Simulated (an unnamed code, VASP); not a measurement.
## BC149 (amorphous carbon): VASP beside the unnamed code

Aim: how closely do two programs agree when they are given the same cell, functional and k mesh? Of the first pair: The structure shown is the start of the unnamed-code relaxation below; VASP solves that cell, so the two are compared at the walk's first step.

Program: the unnamed code. Level of theory: plane waves, with VASP 6.6.1 beside it; PBE. Results are calculated unless marked as measured.

**1. The starting structure**

The cell holds 150 atoms: 149 C and 1 B. Its edges and angles: a = 10.082 Å, b = 10.082 Å, c = 10.082 Å, α = 90.0°, β = 90.0°, γ = 90.0°. It derives from C (amorphous carbon). As first built, before any earlier steps moved the atoms or strained the cell (in the runner's words): 150 atoms (150 C) placed at random at 2.92 g/cm^3, melted at 6000 K for 10 ps at fixed volume with the Tersoff potential (Tersoff, Phys. Rev. B 39, 5566 (1989)). Quenched from 6000 K to 300 K at 100 K/ps and fixed volume, held 5 ps, then minimised at fixed cell. Nearest the centre at fractional (0.259, 0.377, 0.696): B150 at 0.00 Å, C119 at 1.48 Å, C1 at 1.48 Å, C147 at 1.58 Å, C143 at 1.88 Å, C52 at 2.07 Å, C30 at 2.31 Å, C17 at 2.48 Å.

**2. The unnamed code: relaxation, PBE**

The unnamed code runs on its default PAW (the set named soft_2) files.

The two programs are compared at the cell with which this relaxation starts, whose forces are those of its first step.

input.yaml reads:

```yaml
crystal:
  lattice:
    - [10.0824, 0.0, 0.0]
    - [0.0, 10.0824, 0.0]
    - [0.0, 0.0, 10.0824]
  atoms:
    - { symbol: C, position: [0.18542, 0.25009, 0.68729] }
    - { symbol: C, position: [0.42123, 0.15941, 0.76588] }
[... 1 atom line left out ...]
    - { symbol: C, position: [0.01845, 0.4832, 0.70091] }
    - { symbol: C, position: [0.06623, 0.26204, 0.46788] }
[... 1 atom line left out ...]
    - { symbol: C, position: [0.50309, 0.53867, 0.8941] }
    - { symbol: C, position: [0.33436, 0.18628, 0.33823] }
    - { symbol: C, position: [0.10804, 0.24274, 0.96771] }
[... 7 atom lines left out ...]
    - { symbol: C, position: [0.20823, 0.61443, 0.73542] }
[... 2 atom lines left out ...]
    - { symbol: C, position: [0.22832, 0.1554, 0.94585] }
[... 5 atom lines left out ...]
    - { symbol: C, position: [0.00951, 0.46306, 0.8681] }
[... 3 atom lines left out ...]
    - { symbol: C, position: [0.17451, 0.23275, 0.53875] }
[... 1 atom line left out ...]
    - { symbol: C, position: [0.26557, 0.45673, 0.08008] }
[... 7 atom lines left out ...]
    - { symbol: C, position: [0.5264, 0.16399, 0.88824] }
[... 9 atom lines left out ...]
    - { symbol: C, position: [0.40325, 0.63276, 0.93267] }
[... 1 atom line left out ...]
    - { symbol: C, position: [0.29163, 0.20952, 0.8107] }
[... 3 atom lines left out ...]
    - { symbol: C, position: [0.95043, 0.61445, 0.61692] }
[... 3 atom lines left out ...]
    - { symbol: C, position: [0.37844, 0.68794, 0.47499] }
[... 1 atom line left out ...]
    - { symbol: C, position: [0.32574, 0.54188, 0.45367] }
[... 6 atom lines left out ...]
    - { symbol: C, position: [0.00183, 0.08742, 0.72451] }
[... 1 atom line left out ...]
    - { symbol: C, position: [0.08481, 0.53982, 0.43109] }
[... 1 atom line left out ...]
    - { symbol: C, position: [0.15803, 0.6727, 0.85634] }
[... 1 atom line left out ...]
    - { symbol: C, position: [0.61967, 0.45594, 0.67326] }
[... 18 atom lines left out ...]
    - { symbol: C, position: [0.03692, 0.83459, 0.98387] }
[... 1 atom line left out ...]
    - { symbol: C, position: [0.57743, 0.52769, 0.16166] }
[... 2 atom lines left out ...]
    - { symbol: C, position: [0.65758, 0.16841, 0.30919] }
[... 1 atom line left out ...]
    - { symbol: C, position: [0.52818, 0.94768, 0.50985] }
    - { symbol: C, position: [0.18212, 0.68951, 0.60769] }
[... 5 atom lines left out ...]
    - { symbol: C, position: [0.62518, 0.92485, 0.24525] }
[... 5 atom lines left out ...]
    - { symbol: C, position: [0.75398, 0.49206, 0.71152] }
[... 3 atom lines left out ...]
    - { symbol: C, position: [0.11631, 0.22964, 0.21257] }
    - { symbol: C, position: [0.54557, 0.52429, 0.58448] }
[... 1 atom line left out ...]
    - { symbol: C, position: [0.12373, 0.50926, 0.3076] }
[... 1 atom line left out ...]
    - { symbol: C, position: [0.57197, 0.67302, 0.59616] }
    - { symbol: C, position: [0.49369, 0.25048, 0.66796] }
[... 6 atom lines left out ...]
    - { symbol: C, position: [0.65276, 0.57419, 0.92464] }
    - { symbol: C, position: [0.95394, 0.34596, 0.66598] }
    - { symbol: C, position: [0.93513, 0.30185, 0.52529] }
    - { symbol: C, position: [0.45918, 0.42301, 0.83687] }
[... 2 atom lines left out ...]
    - { symbol: C, position: [0.19606, 0.68651, 0.14681] }
[... 2 atom lines left out ...]
    - { symbol: C, position: [0.88775, 0.0523, 0.60554] }
[... 1 atom line left out ...]
    - { symbol: C, position: [0.37434, 0.78368, 0.71669] }
    - { symbol: C, position: [0.40018, 0.0322, 0.68491] }
    - { symbol: C, position: [0.39012, 0.32019, 0.57507] }
[... 2 atom lines left out ...]
    - { symbol: C, position: [0.51803, 0.74816, 0.71178] }
[... 2 atom lines left out ...]
    - { symbol: C, position: [0.8613, 0.37149, 0.40921] }
kpoints:
  mp_grid: { grid: [1, 1, 1] }
hamiltonian:
  xc: pbe
scf:
  occupations: { method: gaussian, width: 0.05 }
output:
  forces: true
  eigenvalues: true
relax:
  f_tol: 0.05
  max_steps: 90
```

On the command line:

```console
$ dft run input.yaml --threads 4 --pin off --max-ram 8192MiB --backend cpu --events-out ev --progress --plain --runs-dir out
```

Numbers of over 12 decimals in the logs are rounded to 6 here.

The program printed:

```text
Engine: dft, aarch64-unknown-linux-gnu
Pseudopotentials: kind: paw
Pseudopotential: C, paw, valence charge 4, recommended cutoff 420 eV (normal), C.paw
Pseudopotential: B, paw, valence charge 3, recommended cutoff 420 eV (normal), B.paw
Functional definition: PBE
  parameter kappa = 0.804
  parameter beta = 0.066725
  exchange = pbe_x(kappa = kappa, mu = beta*pi^2/3)
  correlation = pbe_c(beta = beta)
Crystal: 150 atoms, lattice volume = 1024.924 Å³
Basis set: ecut = 420 eV, 20005 PW (Γ), exchange–correlation on 144×144×144 points (8 copies of the dense FFT grid, shifted against one another)
Bands: 450, of which v1, the nominal top of the filled ones, is band 300 counted from 1 (299 counted from 0)
Symmetry: 1 space group operations
Space group: P1 (ITA 1), of the structure as read, at distance tolerance 1.0e-4 Å
k-points: 1
Non-local potential: C, projectors of the file, l = 0: 2, l = 1: 2, l = 2: 1
Non-local potential: B, projectors of the file, l = 0: 2, l = 1: 2, l = 2: 1
PAW form: soft (Blöchl's): semilocal exchange-correlation on the pseudo side does not see the compensation charge
PAW one-centre angular grid: C, 110 points (default); XC on 64 Gauss nodes
PAW one-centre angular grid: B, 110 points (default); XC on 64 Gauss nodes
Initial density: superposition of atomic densities (neutral atoms: chi_scale 0, normalization atom), corrected by the library's trained network
Initial wavefunctions: pseudopotential atomic-orbital guess
Functional: x = pbe(κ = 0.804, μ = 0.219515), c = pbe(β = 0.066725)
SCF iter   1: F=—  HF=-37431.857118 eV  |F-HF|=—  |Δ(HF+E_count)|=         —  Δρ=1.64e-2  dr2=6.50e0  ethr=1.77e-3  ⟨swp⟩=6.0  Hψ=1839  notcnv=0  defer=118
preconditioner: auto → Resta (q_TF=auto, 2.495 Å⁻¹)  ε∞=4.6  [insulator: Δε(μ)=0.343 eV  Ē_g=15.038 eV  σ=0.050 eV  W_gap=0.50  n_scr=256 (ndim 8)  ℏωp=28.4 eV  f_vac=0.002  D(μ)=22.57/eV (n_scr^D=146)  ε∞_Penn≈4.6]
SCF iter   2: F=—  HF=-37431.083177 eV  |F-HF|=—  |Δ(HF+E_count)|=   7.74e-1  Δρ=8.14e-3  dr2=1.54e0  ethr=1.08e-3  ⟨swp⟩=2.0  Hψ=519  notcnv=0  defer=128
SCF iter   3: F=—  HF=-37430.789649 eV  |F-HF|=—  |Δ(HF+E_count)|=   2.94e-1  Δρ=1.79e-3  dr2=5.02e-2  ethr=2.56e-4  ⟨swp⟩=2.0  Hψ=457  notcnv=0  defer=140
SCF iter   4: F=—  HF=-37430.785378 eV  |F-HF|=—  |Δ(HF+E_count)|=   4.27e-3  Δρ=5.06e-4  dr2=2.72e-3  ethr=8.38e-6  ⟨swp⟩=2.0  Hψ=639  notcnv=0  defer=140
SCF iter   5: F=—  HF=-37430.785384 eV  |F-HF|=—  |Δ(HF+E_count)|=   5.72e-6  Δρ=1.28e-4  dr2=2.10e-4  ethr=4.54e-7  ⟨swp⟩=2.0  Hψ=531  notcnv=0  defer=140
SCF iter   6: F=-37430.785424 eV  HF=-37430.785423 eV  |F-HF|=1.10e-6  |Δ(HF+E_count)|=   3.92e-5  Δρ=2.84e-5  dr2=9.27e-6  ethr=1.04e-8  ⟨swp⟩=15.0  Hψ=2592  notcnv=0
SCF 1 converged in 6 iterations: F = -37430.785424 eV  dr2 = 9.27e-6
  greatest PAW one-centre occupation: 0.697 electrons in one spin orbital (limit 2), on the C atom at site 75 (counted from 0), in its partial waves of l = 0
relax step   1: F+E_penalty+E_count = -37430.78542383 eV  Δ(F+E_penalty+E_count) = +0.000e0 eV  max|allowed force component| = 2.782e0 eV/Å  Δτ_max = 0.0000 Å  (6 SCF iters, dr2 threshold 6.25e-5 eV, accepted)
Initial density: handed on by an earlier stage of this run
Initial wavefunctions: those handed on with the density
iter 1 solved again at ethr=4.28e-5 eV; its pass at ethr=3.10e-3 eV (dr2=2.56e-1 eV) is discarded
SCF iter   1: F=—  HF=-37431.191051 eV  |F-HF|=—  |Δ(HF+E_count)|=         —  Δρ=4.42e-3  dr2=2.51e-1  ethr=4.28e-5  ⟨swp⟩=2.0  Hψ=1183  notcnv=0  defer=142
preconditioner: auto → Resta (q_TF=auto, 2.495 Å⁻¹)  ε∞=4.6  [insulator: Δε(μ)=0.219 eV  Ē_g=15.032 eV  σ=0.050 eV  W_gap=0.50  n_scr=256 (ndim 8)  ℏωp=28.4 eV  f_vac=0.002  D(μ)=22.57/eV (n_scr^D=146)  ε∞_Penn≈4.6]
SCF iter   2: F=—  HF=-37431.146376 eV  |F-HF|=—  |Δ(HF+E_count)|=   4.47e-2  Δρ=2.12e-3  dr2=5.77e-2  ethr=4.20e-5  ⟨swp⟩=2.0  Hψ=347  notcnv=0  defer=142
SCF iter   3: F=—  HF=-37431.134730 eV  |F-HF|=—  |Δ(HF+E_count)|=   1.16e-2  Δρ=2.46e-4  dr2=1.23e-3  ethr=9.63e-6  ⟨swp⟩=2.0  Hψ=489  notcnv=0  defer=142
SCF iter   4: F=—  HF=-37431.134495 eV  |F-HF|=—  |Δ(HF+E_count)|=   2.35e-4  Δρ=7.07e-5  dr2=6.89e-5  ethr=2.05e-7  ⟨swp⟩=2.0  Hψ=656  notcnv=0  defer=142
iter 5 did not close the SCF: its close was put off for the readings that it lacked (scf_convergence_deferred on its scf_iter line)
SCF iter   5: F=-37431.134489 eV  HF=-37431.134491 eV  |F-HF|=1.32e-6  |Δ(HF+E_count)|=   4.82e-6  Δρ=1.82e-5  dr2=3.15e-6  ethr=1.15e-8  ⟨swp⟩=2.0  Hψ=555  notcnv=0  defer=142
SCF iter   6: F=-37431.134490 eV  HF=-37431.134491 eV  |F-HF|=2.59e-7  |Δ(HF+E_count)|=   6.04e-8  Δρ=5.63e-6  dr2=4.57e-7  ethr=5.26e-10  ⟨swp⟩=10.0  Hψ=2181  notcnv=0
SCF 2 converged in 6 iterations: F = -37431.134490 eV  dr2 = 4.57e-7
[...]
- { symbol: C, position: [0.698852, 0.214324, 0.523314] }
    - { symbol: C, position: [0.468552, 0.177449, 0.041449] }
    - { symbol: C, position: [0.191078, 0.909393, 0.327962] }
    - { symbol: C, position: [0.934067, 0.033818, 0.853265] }
    - { symbol: C, position: [0.724553, 0.052044, 0.950787] }
    - { symbol: C, position: [0.823168, 0.343748, 0.734079] }
    - { symbol: C, position: [0.404021, 0.631189, 0.934386] }
    - { symbol: C, position: [0.751260, 0.587777, 0.338258] }
    - { symbol: C, position: [0.290597, 0.214219, 0.807192] }
    - { symbol: C, position: [0.572177, 0.794409, 0.828672] }
    - { symbol: C, position: [0.462152, 0.991477, 0.230935] }
    - { symbol: C, position: [0.272210, 0.257268, 0.214731] }
    - { symbol: C, position: [0.948877, 0.614941, 0.616746] }
    - { symbol: C, position: [0.415018, 0.705682, 0.049648] }
    - { symbol: C, position: [0.652284, 0.910919, 0.451796] }
    - { symbol: C, position: [0.679764, 0.232701, 0.178514] }
    - { symbol: C, position: [0.382285, 0.687416, 0.477540] }
    - { symbol: C, position: [0.109345, 0.977516, 0.701063] }
    - { symbol: C, position: [0.327515, 0.541539, 0.454283] }
    - { symbol: C, position: [0.636489, 0.273913, 0.400704] }
    - { symbol: C, position: [0.530378, 0.993295, 0.633829] }
    - { symbol: C, position: [0.350420, 0.891764, 0.328093] }
    - { symbol: C, position: [0.137132, 0.820216, 0.103095] }
    - { symbol: C, position: [0.870155, 0.898323, 0.790148] }
[...]
- { symbol: B, position: [0.267597, 0.374025, 0.687740] }
[...]
- { symbol: C, position: [0.399223, 0.032326, 0.684545] }
    - { symbol: C, position: [0.390926, 0.319446, 0.574081] }
    - { symbol: C, position: [0.445686, 0.443866, 0.495458] }
    - { symbol: C, position: [0.803675, 0.618432, 0.638896] }
    - { symbol: C, position: [0.517228, 0.747335, 0.712568] }
    - { symbol: C, position: [0.325880, 0.364294, 0.848799] }
    - { symbol: C, position: [0.033562, 0.748485, 0.616846] }
    - { symbol: C, position: [0.860750, 0.371451, 0.408605] }
```

Elapsed: 3 min, on 4 threads of Arm Neoverse N1, shared host; peak memory 1.6 GiB.

In the SCF lines HF is the Harris–Foulkes energy and dr2 the Hartree energy of the density residual, in eV; the loop may stop once dr2 is under the threshold and the program's other checks hold. Hψ counts applications of the Hamiltonian.

**3. VASP: single point, PBE, start cell, pair 1**

The same cell, functional, mesh and smearing now go to VASP, with its own data sets.

Lines of VASP's logs that name or quote its potential files are left out.

INCAR reads:

```
SYSTEM = BC149
PREC = Accurate
ENCUT = 520
EDIFF = 1E-06
NELM = 120
ISMEAR = 0
SIGMA = 0.05
LREAL = Auto
ALGO = Normal
GGA = PE
NBANDS = 404
LORBIT = 11
LWAVE = .FALSE.
LCHARG = .FALSE.
ISIF = 2
LASPH = .TRUE.
GGA_COMPAT = .FALSE.
```

POSCAR reads:

```
BC149
1.0
   10.0824000000      0.0000000000      0.0000000000
    0.0000000000     10.0824000000      0.0000000000
    0.0000000000      0.0000000000     10.0824000000
C B
149 1
Direct
    0.1854221217      0.2500892645      0.6872867571
    0.4212290724      0.1594064905      0.7658791558
[... 1 atom line left out ...]
    0.0184479886      0.4831984448      0.7009144648
    0.0662342299      0.2620407839      0.4678846306
[... 1 atom line left out ...]
    0.5030945013      0.5386713481      0.8941025946
    0.3343648338      0.1862750932      0.3382329604
    0.1080397524      0.2427398239      0.9677061017
[... 7 atom lines left out ...]
    0.2082341506      0.6144271205      0.7354201381
[... 2 atom lines left out ...]
    0.2283186543      0.1553995081      0.9458462271
[... 5 atom lines left out ...]
    0.0095116242      0.4630643498      0.8680968817
[... 3 atom lines left out ...]
    0.1745120209      0.2327521225      0.5387506943
[... 1 atom line left out ...]
    0.2655716893      0.4567265730      0.0800801396
[... 7 atom lines left out ...]
    0.5264024439      0.1639887328      0.8882408950
[... 9 atom lines left out ...]
    0.4032472427      0.6327560898      0.9326747600
[... 1 atom line left out ...]
    0.2916269936      0.2095235261      0.8106998334
[... 3 atom lines left out ...]
    0.9504284694      0.6144469571      0.6169166072
[... 3 atom lines left out ...]
    0.3784416409      0.6879413632      0.4749861144
[... 1 atom line left out ...]
    0.3257359359      0.5418848687      0.4536717448
[... 6 atom lines left out ...]
    0.0018348806      0.0874196620      0.7245100373
[... 1 atom line left out ...]
    0.0848111561      0.5398218678      0.4310878362
[... 1 atom line left out ...]
    0.1580278505      0.6726969769      0.8563437277
[... 1 atom line left out ...]
    0.6196738872      0.4559430294      0.6732623185
[... 18 atom lines left out ...]
    0.1895282869      0.5536082679      0.5293481711
[... 1 atom line left out ...]
    0.3179004999      0.0495417758      0.5517932238
[... 2 atom lines left out ...]
    0.0469431881      0.2452689836      0.7375029755
[... 1 atom line left out ...]
    0.1821193367      0.6895084504      0.6076926129
    0.0506625407      0.3128917718      0.8692474014
[... 5 atom lines left out ...]
    0.1000952154      0.5682476395      0.9387744981
[... 5 atom lines left out ...]
    0.2924303737      0.3671248909      0.9864615568
[... 3 atom lines left out ...]
    0.5455744664      0.5242898516      0.5844838531
    0.1709116877      0.4899527890      0.6675394747
[... 1 atom line left out ...]
    0.5574168849      0.3529814330      0.7551575022
[... 1 atom line left out ...]
    0.4936919781      0.2504760771      0.6679560422
    0.3097972705      0.7527473617      0.5852277236
[... 6 atom lines left out ...]
    0.9539395382      0.3459592954      0.6659823058
    0.9351344918      0.3018527335      0.5252915972
    0.4591763866      0.4230143617      0.8368741569
    0.3066531778      0.2042470047      0.4904288661
[... 2 atom lines left out ...]
    0.3232960406      0.2295782750      0.0495516940
[... 2 atom lines left out ...]
    0.3123165119      0.6729746886      0.8225422518
[... 1 atom line left out ...]
    0.4001824962      0.0322046338      0.6849063715
    0.3901154487      0.3201916210      0.5750714116
    0.4444179957      0.4457668809      0.4966575419
[... 2 atom lines left out ...]
    0.3207867174      0.3628699516      0.8396116004
[... 2 atom lines left out ...]
    0.2593330953      0.3767257796      0.6957073713
```

KPOINTS reads:

```
Automatic mesh
0
Gamma
1 1 1
0 0 0
```

The projector-augmented-wave data sets are C and B (PBE family, release 64).

On the command line:

```console
$ export OMP_NUM_THREADS=3
$ mpirun -np 1 vasp_gam
```

The program printed:

```text
[banner, memory and clock lines left out]
running    1 mpi-ranks, on    1 nodes
[...]
Offloading initialized ...    1 GPUs detected
[...]
LDA part: xc-table for (Slater+PW92), standard interpolation
 POSCAR, INCAR and KPOINTS ok, starting setup
[...]
entering main loop
       N       E                     dE             d eps       ncg     rms          rms(c)
DAV:   1     0.406945373313E+04    0.40695E+04   -0.35774E+05   808   0.151E+03
DAV:   2    -0.919619646829E+03   -0.49891E+04   -0.46809E+04  1028   0.343E+02
DAV:   3    -0.131288497751E+04   -0.39327E+03   -0.38354E+03  1008   0.927E+01
DAV:   4    -0.132351869111E+04   -0.10634E+02   -0.10550E+02   968   0.163E+01
[...]
DAV:  17    -0.126609877285E+04   -0.40625E-04   -0.60513E-05   944   0.130E-02    0.113E-02
DAV:  18    -0.126609877688E+04   -0.40333E-05   -0.14000E-05   952   0.621E-03    0.538E-03
DAV:  19    -0.126609877765E+04   -0.76593E-06   -0.37468E-06   672   0.331E-03
   1 F= -.12660988E+04 E0= -.12660847E+04  d E =-.282136E-01
```

Hardware: 1 × NVIDIA H100 80GB HBM3 (shared with other runs) with 1 MPI rank × 3 threads of AMD EPYC 7R13 (Zen 3), shared host.

Parts of OUTCAR (step 3):

```text
  FREE ENERGIE OF THE ION-ELECTRON SYSTEM (eV)
  ---------------------------------------------------
  free  energy   TOTEN  =     -1266.0987776480 eV

  energy  without entropy=    -1266.0705640501  energy(sigma->0) =    -1266.08467085
```

This run has no spin polarisation. Its electron count is odd, so without a moment it is a metal by construction.

[end of part 1 of 2]

[Lines on the potential files, build, host, timing and source positions are cut from VASP's logs without a mark.]

[Logs are printed without paths, hosts, clocks, repeated set-up lines and the standing remarks that a program may print on its own settings, such as how far it seeks lower states.]

[Hosts, paths, dates, database ids (printed as entryN), source tags and the programs' standing remarks are cut or masked in the printed files.]

[VASP runs that did not converge can be left out without a line of their own.]
